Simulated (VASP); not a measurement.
# NbZn3 (Pm-3m) in VASP: further runs

NbZn3 is run at these levels: PBEsol; tasks: single point.

Everything below comes from runs of VASP 6.6.1. Logs are shortened: lines on timing, memory, paths and dates and some standing lists are left out, and cuts for length are marked.

## (1) The cell of the first run

The structure is cubic, space group Pm-3m (No. 221). Conventional cell: a = 3.960 Å, b = 3.960 Å, c = 3.960 Å, α = 90.00°, β = 90.00°, γ = 90.00°. Within 3.7 Å of Nb (site symmetry m-3m) lie 12 Zn at 2.80 Å. Within 3.7 Å of Zn (site symmetry 4/mmm) lie 4 Nb at 2.80 Å and 8 Zn at 2.80 Å.

## (2) Single point, PBEsol (15.53 Å³/atom)

The input, INCAR:

```
  PREC = Accurate
  ENCUT = 520
  EDIFF = 1E-7
  ISMEAR = -1
  SIGMA = 0.05
  LREAL = False
  LASPH = True
  NELM = 100
  ALGO = Normal
  ISIF = 2
  LWAVE = False
  LCHARG = False
  GGA = PS
  NBANDS = 32
```

The input, KPOINTS:

```
Automatic mesh
0
Gamma
  10 10 10
```

The input, POSCAR:

```
NbZn3
1.0
    3.9600537394      0.0000000000      0.0000000000
    0.0000000000      3.9600537394      0.0000000000
    0.0000000000      0.0000000000      3.9600537394
Nb Zn
1 3
Direct
    0.0000000000      0.0000000000      0.0000000000
    0.0000000000      0.5000000000      0.5000000000
    0.5000000000      0.0000000000      0.5000000000
    0.5000000000      0.5000000000      0.0000000000
```

Potentials or basis: VASP PAW PBE potentials, release 64 (Nb_sv, Zn).

Launch:

```bash
$ cat potpaw_PBE.64/Nb_sv/POTCAR potpaw_PBE.64/Zn/POTCAR > POTCAR
$ mpirun -np 1 vasp_std > vasp.out
```

OUTCAR:

```text
PREC = Accurate
   ENCUT = 520
   EDIFF = 1E-7
   ISMEAR = -1
   LREAL = False
   LASPH = True
   NELM = 100
   ISIF = 2
   GGA = PS

 ion  position               nearest neighbor table
   1  0.000  0.000  0.000-   2 2.80   3 2.80   4 2.80   2 2.80   3 2.80   2 2.80   4 2.80   2 2.80
                             3 2.80   4 2.80   3 2.80   4 2.80
   2  0.000  0.500  0.500-   1 2.80   3 2.80   4 2.80   1 2.80   4 2.80   1 2.80   3 2.80   1 2.80
                             3 2.80   4 2.80   4 2.80   3 2.80
   3  0.500  0.000  0.500-   1 2.80   2 2.80   4 2.80   1 2.80   4 2.80   2 2.80   4 2.80   4 2.80
                             1 2.80   2 2.80   1 2.80   2 2.80
   4  0.500  0.500  0.000-   1 2.80   2 2.80   3 2.80   2 2.80   3 2.80   1 2.80   3 2.80   3 2.80
                             1 2.80   2 2.80   2 2.80   1 2.80

  LATTYP: Found a simple cubic cell.
 ALAT       =     3.9600537394

  Lattice vectors:

 A1 = (   3.9600537394,   0.0000000000,   0.0000000000)
 A2 = (   0.0000000000,   3.9600537394,   0.0000000000)
 A3 = (   0.0000000000,   0.0000000000,   3.9600537394)

Analysis of symmetry for initial positions (statically):
=====================================================================
 Subroutine PRICEL returns:
 Original cell was already a primitive cell.

 Routine SETGRP: Setting up the symmetry group for a
 simple cubic supercell.

 Subroutine GETGRP returns: Found 48 space group operations
 (whereof 48 operations were pure point group operations)
 out of a pool of 48 trial point group operations.

The static configuration has the point symmetry O_h .

Analysis of symmetry for dynamics (positions and initial velocities):
=====================================================================
 Subroutine PRICEL returns:
 Original cell was already a primitive cell.

 Routine SETGRP: Setting up the symmetry group for a
 simple cubic supercell.

 Subroutine GETGRP returns: Found 48 space group operations
 (whereof 48 operations were pure point group operations)
 out of a pool of 48 trial point group operations.

The dynamic configuration has the point symmetry O_h .

 Subroutine INISYM returns: Found 48 space group operations
 (whereof 48 operations are pure point group operations),
 and found     1 'primitive' translations

----------------------------------------------------------------------------------------

                                     Primitive cell

  volume of cell :      62.1017

  direct lattice vectors                    reciprocal lattice vectors
     3.960053739  0.000000000  0.000000000     0.252521826  0.000000000  0.000000000
     0.000000000  3.960053739  0.000000000     0.000000000  0.252521826  0.000000000
     0.000000000  0.000000000  3.960053739     0.000000000  0.000000000  0.252521826

  length of vectors
     3.960053739  3.960053739  3.960053739     0.252521826  0.252521826  0.252521826

  position of ions in fractional coordinates (direct lattice)
     0.000000000  0.000000000  0.000000000
     0.000000000  0.500000000  0.500000000
     0.500000000  0.000000000  0.500000000
     0.500000000  0.500000000  0.000000000

  ion indices of the primitive-cell ions
   primitive index   ion index
                 1           1
                 2           2
                 3           3
                 4           4

----------------------------------------------------------------------------------------

 KPOINTS: Automatic mesh

Automatic generation of k-mesh.
 Grid dimensions read from file:
 generate k-points for:   10   10   10

 Generating k-lattice:

  Cartesian coordinates                     Fractional coordinates (reciprocal lattice)
     0.025252183  0.000000000  0.000000000     0.100000000  0.000000000  0.000000000
     0.000000000  0.025252183  0.000000000     0.000000000  0.100000000  0.000000000
     0.000000000  0.000000000  0.025252183     0.000000000  0.000000000  0.100000000

  Length of vectors
     0.025252183  0.025252183  0.025252183

  Shift w.r.t. Gamma in fractional coordinates (k-lattice)
     0.000000000  0.000000000  0.000000000

 Subroutine IBZKPT returns following result:
 ===========================================

 Found     56 irreducible k-points:

 Following reciprocal coordinates:
            Coordinates               Weight
  0.000000  0.000000  0.000000      1.000000
  0.100000  0.000000  0.000000      6.000000
  0.200000  0.000000  0.000000      6.000000
  0.300000  0.000000  0.000000      6.000000
  0.400000  0.000000  0.000000      6.000000
  0.500000  0.000000  0.000000      3.000000
[... 16 lines left out ...]
  0.200000  0.100000  0.100000     24.000000
  0.300000  0.100000  0.100000     24.000000
 [... further k-points ...]
   k-points           NKPTS =     56   k-points in BZ     NKDIM =     56   number of bands    NBANDS=     32
   number of dos      NEDOS =    301   number of ions     NIONS =      4
   total plane-waves  NPLWV =  27000
   dimension x,y,z NGX =    30 NGY =   30 NGZ =   30
   dimension x,y,z NGXF=    60 NGYF=   60 NGZF=   60
   ions per type =               1   3
   NGX,Y,Z   is equivalent  to a cutoff of  12.59, 12.59, 12.59 a.u.
   NGXF,Y,Z  is equivalent  to a cutoff of  25.19, 25.19, 25.19 a.u.
 SYSTEM =  unknown system
   PREC   = accura    normal or accurate (medium, high low for compatibility)
   ISTART =      0    job   : 0-new  1-cont  2-samecut
   ICHARG =      2    charge: 1-file 2-atom 10-const
   ISPIN  =      1    spin polarized calculation?
   LNONCOLLINEAR =      F non collinear calculations
   LSORBIT =      F    spin-orbit coupling
   LASPH  =      T    aspherical Exc in radial PAW
   ENCUT  =  520.0 eV  38.22 Ry    6.18 a.u.   7.36  7.36  7.36*2*pi/ulx,y,z
   NELM   =    100;   NELMIN=  2; NELMDL= -5     # of ELM steps
   EDIFF  = 0.1E-06   stopping-criterion for ELM
   LREAL  =      F    real-space projection
   EDIFFG = 0.1E-05   stopping-criterion for IOM
   NSW    =      0    number of steps for IOM
   IBRION =     -1    ionic relax: 0-MD 1-quasi-New 2-CG
   NFREE  =      0    steps in history (QN), initial steepest desc. (CG)
   ISIF   =      2    stress and relaxation
   ISYM   =      2    0-nonsym 1-usesym 2-fastsym
   POTIM  = 0.5000    time-step for ionic-motion
   TEBEG  =    0.0;   TEEND  =   0.0 temperature during run
   PSTRESS=    0.0 pullay stress
   NELECT =      49.0000    total number of electrons
   NUPDOWN=      -1.0000    fix difference up-down
   EMIN   =  10.00;   EMAX   =-10.00  energy-range for DOS
   EFERMI =   0.00;   METHOD = LEGACY
   ISMEAR =    -1;   SIGMA  =   0.05  broadening in eV -4-tet -1-fermi 0-gaus
   EFERMI_NEDOS =   21; number of points for ismear=-14 and -15
   IALGO  =     38    algorithm
   IMIX   =      4    mixing-type and parameters
     AMIX     =   0.40;   BMIX     =  1.00
     AMIX_MAG =   1.60;   BMIX_MAG =  1.00
  volume/ion in A,a.u.               =      15.53       104.77
  Fermi-wavevector in a.u.,A,eV,Ry     =   1.512768  2.858718 31.136501  2.288468
  Thomas-Fermi vector in A             =   2.622649
   LORBIT       =      0    0 simple, 1 ext, 2 COOP (PROOUT), +10 PAW based schemes
   GGA     = PS    functional components
   LHFCALC =     F    Hartree Fock is set to
   AEXX    =    0.0000 exact exchange contribution
   IVDW    =     0    specifies the selected vdW correction
   LEPSILON=     F    determine dielectric tensor
   LRPA    =     F    only Hartree local field effects (RPA)
 non-spin polarized calculation
  energy-cutoff  :      520.00
  volume of cell :       62.10
 maximum number of plane-waves:      1743
 NGX is ok and might be reduce to    30
   NGX = 15   NGY = 15   NGZ = 15

 number of electron      49.0000070 magnetization

 Free energy of the ion-electron system (eV)
  ---------------------------------------------------
  ext. energy  EPLUGINS =         0.00000000
  ---------------------------------------------------
  free energy    TOTEN  =       -16.32599568 eV

  energy without entropy =      -16.31675633  energy(sigma->0) =      -16.32137600

 E-fermi :   4.9606     XC(G=0): -12.1124

 val. band max:        4.8720833930   @ k =   0.4000   0.3000   0.1000
 cond. band min:       4.9761458217   @ k =   0.3000   0.3000   0.1000
 fundamental gap:      0.1040624287
 Fermi energy:         4.9606185644

 k-point     1 :       0.0000    0.0000    0.0000
  band No.  band energies     occupation
      1     -49.6303      2.00000
      2     -25.7105      2.00000
      3     -25.7105      2.00000
      4     -25.7105      2.00000
      5      -4.1195      2.00000
      6      -2.5057      2.00000
[... 24 lines left out ...]
     31      11.3989      0.00000
     32      12.9418      0.00000

 k-point     2 :       0.1000    0.0000    0.0000
  band No.  band energies     occupation
      1     -49.6301      2.00000
      2     -25.7149      2.00000
      3     -25.7103      2.00000
      4     -25.7103      2.00000
      5      -4.0125      2.00000
      6      -2.4823      2.00000
[... 24 lines left out ...]
     31      11.7718      0.00000
     32      13.0427      0.00000

 k-point     3 :       0.2000    0.0000    0.0000
  band No.  band energies     occupation
      1     -49.6297      2.00000
      2     -25.7264      2.00000
      3     -25.7099      2.00000
      4     -25.7099      2.00000
      5      -3.6992      2.00000
      6      -2.4164      2.00000
[... 24 lines left out ...]
     31      13.0668      0.00000
     32      13.0674      0.00000

 k-point     4 :       0.3000    0.0000    0.0000
  band No.  band energies     occupation
      1     -49.6291      2.00000
      2     -25.7405      2.00000
      3     -25.7094      2.00000
      4     -25.7094      2.00000
      5      -3.2129      2.00000
      6      -2.3178      2.00000
[... 24 lines left out ...]
     31      12.4886      0.00000
     32      12.4886      0.00000

 k-point     5 :       0.4000    0.0000    0.0000
  band No.  band energies     occupation
      1     -49.6287      2.00000
      2     -25.7520      2.00000
      3     -25.7090      2.00000
      4     -25.7090      2.00000
      5      -2.6856      2.00000
      6      -2.2413      2.00000
[... 584 lines left out ...]
     31      11.5740      0.00000
     32      12.6269      0.00000

 k-point    22 :       0.1000    0.1000    0.1000
  band No.  band energies     occupation
      1     -49.6298      2.00000
      2     -25.7153      2.00000
      3     -25.7140      2.00000
      4     -25.7140      2.00000
      5      -3.8039      2.00000
      6      -2.4379      2.00000
[... 24 lines left out ...]
     31      11.7185      0.00000
     32      13.3064      0.00000

 k-point    23 :       0.2000    0.1000    0.1000
  band No.  band energies     occupation
      1     -49.6294      2.00000
      2     -25.7258      2.00000
      3     -25.7143      2.00000
      4     -25.7135      2.00000
      5      -3.5031      2.00000
      6      -2.3759      2.00000
[... 24 lines left out ...]
     31      12.1844      0.00000
     32      13.2911      0.00000

 k-point    24 :       0.3000    0.1000    0.1000
  band No.  band energies     occupation
      1     -49.6288      2.00000
      2     -25.7396      2.00000
      3     -25.7136      2.00000
      4     -25.7129      2.00000
      5      -3.0439      2.00000
      6      -2.2814      2.00000
[... 24 lines left out ...]
     31      11.9824      0.00000
     32      12.6826      0.00000

 [... further k-points ...]

------------------------ aborting loop because EDIFF is reached ----------------------------------------

  FORCE on cell =-STRESS in cart. coord.  units (eV):
  Direction    XX          YY          ZZ          XY          YZ          ZX
  --------------------------------------------------------------------------------------
  -------------------------------------------------------------------------------------
  Total       -2.8386083     -2.8386083     -2.8386083     -0.0000000      0.0000000     -0.0000000
  in kB      -73.2340101    -73.2340101    -73.2340101     -0.0000000      0.0000000     -0.0000000
  external PRESSURE =     -73.2340101 kB  Pullay stress =       0.0000000 kB

 VOLUME and BASIS-vectors are now :
 -----------------------------------------------------------------------------
  energy-cutoff  :      520.00
  volume of cell :       62.10
      direct lattice vectors                 reciprocal lattice vectors
     3.960053739  0.000000000  0.000000000     0.252521826  0.000000000  0.000000000
     0.000000000  3.960053739  0.000000000     0.000000000  0.252521826  0.000000000
     0.000000000  0.000000000  3.960053739     0.000000000  0.000000000  0.252521826

 POSITION                                       TOTAL-FORCE (eV/Angst)
 -----------------------------------------------------------------------------------
      0.00000      0.00000      0.00000         0.000000      0.000000      0.000000
      0.00000      1.98003      1.98003         0.000000      0.000000      0.000000
      1.98003      0.00000      1.98003         0.000000      0.000000      0.000000
      1.98003      1.98003      0.00000         0.000000      0.000000      0.000000
 -----------------------------------------------------------------------------------
    total drift:                                0.000000      0.000000     -0.000000

  FREE ENERGIE OF THE ION-ELECTRON SYSTEM (eV)
  ---------------------------------------------------
  free  energy   TOTEN  =       -16.3259956799 eV

  energy  without entropy=      -16.3167563292  energy(sigma->0) =      -16.32137600
```

Wall time 79 s (1 thread of Oxide Virtual Turin-like, shared host); peak memory 0.2 GiB.

What came out:

- Free energy: -16.3260 eV
- Pressure: -7.3 GPa
- Band gap on the k mesh: zero (an odd number of electrons rules out a gap without spin polarisation)

Levels at points of the mesh, in eV from the Fermi level:
```
           k point  band 20  band 21  band 22  band 23  band 24  band 25  band 26  band 27  band 28  band 29
(0.00, 0.00, 0.00)    -6.15    -1.36    -1.36     0.45     0.45     0.45     1.46     1.46     1.46     5.69
(0.50, 0.00, 0.00)    -6.08    -5.99    -1.06    -0.99    -0.99     1.44     1.62     3.12     4.37     4.37
(0.50, 0.50, 0.00)    -5.57    -3.33    -3.33    -3.32    -0.32    -0.32     1.69     2.38     2.62     5.33
(0.50, 0.50, 0.50)    -2.87    -2.87    -2.87    -2.37    -0.99    -0.99    -0.99     2.02     2.02     4.32
```

Caveat: the cell stands under tension; the PAW data sets were made with another functional, which shifts forces and pressure a little.

## (3) Single point, PBEsol (16.13 Å³/atom)

This run uses another cell than the first one, of 16.13 Å³/atom.

The input, INCAR:

```
ALGO = Normal
EDIFF = 1E-6
ENCUT = 520
GGA = PS
ISIF = 2
ISMEAR = -1
LASPH = True
LCHARG = False
LREAL = False
LWAVE = False
NBANDS = 32
NELM = 60
PREC = Accurate
SIGMA = 0.05
```

The input, KPOINTS:

```
k-points
0
Gamma
  10 10 10
```

The input, POSCAR:

```
NbZn3
1.0
    4.0111568434      0.0000000000      0.0000000000
    0.0000000000      4.0111568434      0.0000000000
    0.0000000000      0.0000000000      4.0111568434
Nb Zn
1 3
Direct
    0.0000000000      0.0000000000      0.0000000000
    0.0000000000      0.5000000000      0.5000000000
    0.5000000000      0.0000000000      0.5000000000
    0.5000000000      0.5000000000      0.0000000000
```

Potentials or basis: VASP PAW PBE potentials, release 64 (Nb_sv, Zn).

Launch:

```bash
$ cat potpaw_PBE.64/Nb_sv/POTCAR potpaw_PBE.64/Zn/POTCAR > POTCAR
$ mpirun -np 1 vasp_std > vasp.out
```

Run time: 1.7 min. Hardware: 1 thread of Oxide Virtual Turin-like, shared host; peak memory 0.2 GiB.

Results (log left out):

| Item | Value |
| --- | --- |
| Free energy | -16.1865 eV |
| Pressure | -11.0 GPa |
| Band gap on the k mesh | zero (an odd number of electrons rules out a gap without spin polarisation) |

Levels at points of the mesh, in eV from the Fermi level:
```
           k point  band 22  band 23  band 24  band 25  band 26  band 27
(0.00, 0.00, 0.00)    -1.36     0.46     0.46     0.46     1.37     1.37
(0.50, 0.00, 0.00)    -1.01    -0.95    -0.95     1.36     1.53     2.91
(0.50, 0.50, 0.00)    -3.33    -3.21    -0.31    -0.31     1.60     2.24
(0.50, 0.50, 0.50)    -2.86    -2.23    -0.96    -0.96    -0.96     1.91
```

Caveat: the cell stands under tension; the PAW data sets were made with another functional, which shifts forces and pressure a little.

The gap in the log of VASP goes by the Fermi energy; the results here count the filled bands.